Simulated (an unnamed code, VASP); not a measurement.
# Cross-check of LuH2 between VASP and the unnamed code, part 2 of 2

Wanted: the spread between two codes on one cell, functional and k mesh. The cell is taken from a series of runs on this material, whose earlier steps may have relaxed, scaled, displaced or heated it; both programs get it as it stands.

VASP 6.6.1 and the unnamed code.

So far: The starting structure; the unnamed code: relaxation of cell and atoms, BLYP with D3(BJ); VASP: relaxation of cell and atoms, BLYP with D3(BJ).

### Step 3. VASP: relaxation of cell and atoms, BLYP with D3(BJ) (continued)

Level of this step: VASP Kohn-Sham DFT of a periodic cell, BLYP with D3(BJ), VASP PAW PBE potentials, recommended; plane waves and PAW (Lu, H) (VASP).

Numbers of over 12 decimals in the logs are rounded to 6 here.

From OUTCAR (step 3):

```text
 ion  position               nearest neighbor table
   1  0.000  0.000  0.000-   3 2.18   3 2.18   3 2.18   2 2.18   2 2.18   2 2.18   3 2.18   2 2.18

   2  0.250  0.250  0.250-   1 2.18   1 2.18   1 2.18   1 2.18
   3  0.750  0.750  0.750-   1 2.18   1 2.18   1 2.18   1 2.18

----------------------------------------------------------------------------------------

  volume of cell :      31.8728

  direct lattice vectors                    reciprocal lattice vectors
     0.000000000  2.516500000  2.516500000    -0.198688655  0.198688655  0.198688655
     2.516500000  0.000000000  2.516500000     0.198688655 -0.198688655  0.198688655
     2.516500000  2.516500000  0.000000000     0.198688655  0.198688655 -0.198688655

 Following reciprocal coordinates:
            Coordinates               Weight
  0.000000  0.000000  0.000000      1.000000
  0.083333  0.000000  0.000000      8.000000
  0.166667  0.000000  0.000000      8.000000
  0.250000  0.000000  0.000000      8.000000
  0.333333  0.000000  0.000000      8.000000
  0.416667  0.000000  0.000000      8.000000
  0.500000  0.000000  0.000000      4.000000
  0.083333  0.083333  0.000000      6.000000
  0.166667  0.083333  0.000000     24.000000
  0.250000  0.083333  0.000000     24.000000
  0.333333  0.083333  0.000000     24.000000
[...]
6      -1.9154      2.00000
      7      -1.5534      2.00000
      8      -1.5521      2.00000
      9      -1.5239      2.00000
     10      -1.4911      2.00000
     11      -1.4849      2.00000
     12      -1.4728      2.00000
     13      -0.6023      2.00000
     14       4.4527      0.00000
     15       5.0224      0.00000
     16       8.9352      0.00000
     17       9.2231      0.00000

 k-point    14 :      -0.4167    0.0833    0.0000
  band No.  band energies     occupation
      1     -52.5226      2.00000
      2     -23.7441      2.00000
      3     -23.3435      2.00000
      4     -23.3164      2.00000
      5      -3.4579      2.00000
      6      -1.9233      2.00000
      7      -1.5540      2.00000
      8      -1.5491      2.00000
      9      -1.5240      2.00000
     10      -1.4912      2.00000
     11      -1.4883      2.00000
     12      -1.4725      2.00000
     13      -0.6075      2.00000
     14       4.4918      0.00000
     15       5.0419      0.00000
     16       8.6997      0.00000
     17       9.1028      0.00000

 k-point    15 :      -0.3333    0.0833    0.0000
  band No.  band energies     occupation
      1     -52.5266      2.00000
      2     -23.6748      2.00000
      3     -23.3371      2.00000
      4     -23.3021      2.00000
      5      -3.7977      2.00000
      6      -1.9603      2.00000
      7      -1.5487      2.00000
      8      -1.5388      2.00000
      9      -1.5301      2.00000
     10      -1.4996      2.00000
     11      -1.4979      2.00000
     12      -1.4723      2.00000
     13      -0.5507      2.00000
     14       4.6816      0.00000
     15       5.1933      0.00000
     16       7.8109      0.00000
     17       8.7842      0.00000

 k-point    16 :      -0.2500    0.0833    0.0000
  band No.  band energies     occupation
      1     -52.5330      2.00000
      2     -23.5637      2.00000
      3     -23.3213      2.00000
      4     -23.2845      2.00000
      5      -4.4215      2.00000
      6      -1.9728      2.00000
      7      -1.5493      2.00000
      8      -1.5306      2.00000
      9      -1.5275      2.00000
     10      -1.5105      2.00000
     11      -1.5040      2.00000
     12      -1.4725      2.00000
     13      -0.2132      2.00000
     14       4.9336      0.00000
     15       5.3840      0.00000
     16       7.0491      0.00000
     17       8.1376      0.00000

 [... further k-points ...]

------------------------ aborting loop because EDIFF is reached ----------------------------------------

 Edisp (eV)   -1.35796

 E8    (eV) :    -1.0012

  FORCE on cell =-STRESS in cart. coord.  units (eV):
  Direction    XX          YY          ZZ          XY          YZ          ZX
  --------------------------------------------------------------------------------------
  augment    96.76779    96.76779    96.76779    -0.00005    -0.00005    -0.00005
  -------------------------------------------------------------------------------------
  Total       0.00200     0.00200     0.00200    -0.00000    -0.00000     0.00000
  in kB       0.10565     0.10565     0.10565    -0.00000    -0.00000     0.00000
  external pressure =        0.11 kB  Pullay stress =        0.00 kB

 VOLUME and BASIS-vectors are now :
 -----------------------------------------------------------------------------
  energy-cutoff  :      600.00
  volume of cell :       30.37
      direct lattice vectors                 reciprocal lattice vectors
     0.000000000  2.476375381  2.476375381    -0.201908000  0.201908000  0.201908000
     2.476375381  0.000000000  2.476375381     0.201908000 -0.201908000  0.201908000
     2.476375381  2.476375381  0.000000000     0.201908000  0.201908000 -0.201908000

 POSITION                                       TOTAL-FORCE (eV/Angst)
 -----------------------------------------------------------------------------------
      0.00000      0.00000      0.00000         0.000000      0.000000      0.000000
      1.23819      1.23819      1.23819        -0.000000     -0.000000     -0.000000
      3.71456      3.71456      3.71456         0.000000      0.000000      0.000000
 -----------------------------------------------------------------------------------
    total drift:                               -0.000000     -0.000000      0.000000

  FREE ENERGIE OF THE ION-ELECTRON SYSTEM (eV)
  ---------------------------------------------------
  free  energy   TOTEN  =       -13.5263876234 eV

  energy  without entropy=      -13.5239889906  energy(sigma->0) =      -13.52518831

 reached required accuracy - stopping structural energy minimisation

[... 8 further parts left out ...]
```

CONTCAR:

```
LuH2
   1.00000000000000
     0.0000000000000000    2.4763753808680615    2.4763753808680615
     2.4763753808680615    0.0000000000000000    2.4763753808680615
     2.4763753808680615    2.4763753808680615    0.0000000000000000
  Lu              H
     1     2
Direct
     0.0000000000000000    0.0000000000000000    0.0000000000000000
     0.2500000000000000    0.2500000000000000    0.2500000000000000
     0.7500000000000000    0.7500000000000000    0.7500000000000000
```

Dispersion corrections of this kind ignore metallic screening and tend to overbind metals.

### Step 4. Differences

Known differences besides the potentials themselves: the cutoff is 420 eV in the unnamed code and 600 eV in VASP; the unnamed code makes its cores anew for this functional, VASP keeps those of its PBE data sets; VASP's log shows a relativistic correction to its local exchange, the unnamed code's none; the unnamed code adds a Pulay correction to the stress that steers its cell, VASP none. Total energies have different zeros and are not compared.

The two programs side by side:

```tsv
quantity	unnamed code	VASP	difference
volume (Å³)	30.17	30.37	-0.67 %
edge a after relaxation, in the typed setting (Å)	3.494	3.502	-0.22 %
```

### Step 5. Outcome

| Quantity | Value |
| --- | --- |
| difference in volume (relaxation of cell and atoms, BLYP with D3(BJ)) | -0.67 % |

In words: The difference in volume is -0.67 % (relaxation of cell and atoms, BLYP with D3(BJ)), within the 1.2 % picked in this series as the mark of a large difference, as far as the stopping tolerances let one tell. How closely two codes agree says nothing of how well the functional describes the real material.

Measured cost of the runs behind these results (cell relaxation, BLYP+D3(BJ), LuH2, 3 atoms, k-mesh 12×12×12), on shared hosts:

| program | cutoff | hardware | wall time |
| --- | --- | --- | --- |
| VASP | 600 eV | 1 MPI rank of an x86-64 processor (model not recorded) | not given |
| unnamed code | 420 eV | 4 threads of Arm Neoverse V2 | 5.5 s |

[Lines on the potential files, build, host, timing and source positions are cut from VASP's logs without a mark.]

[Logs are printed without paths, hosts, clocks, repeated set-up lines and the standing remarks that a program may print on its own settings, such as how far it seeks lower states.]

[Hosts, paths, dates, database ids (printed as entryN), source tags and the programs' standing remarks are cut or masked in the printed files.]

[VASP runs that did not converge can be left out without a line of their own.]
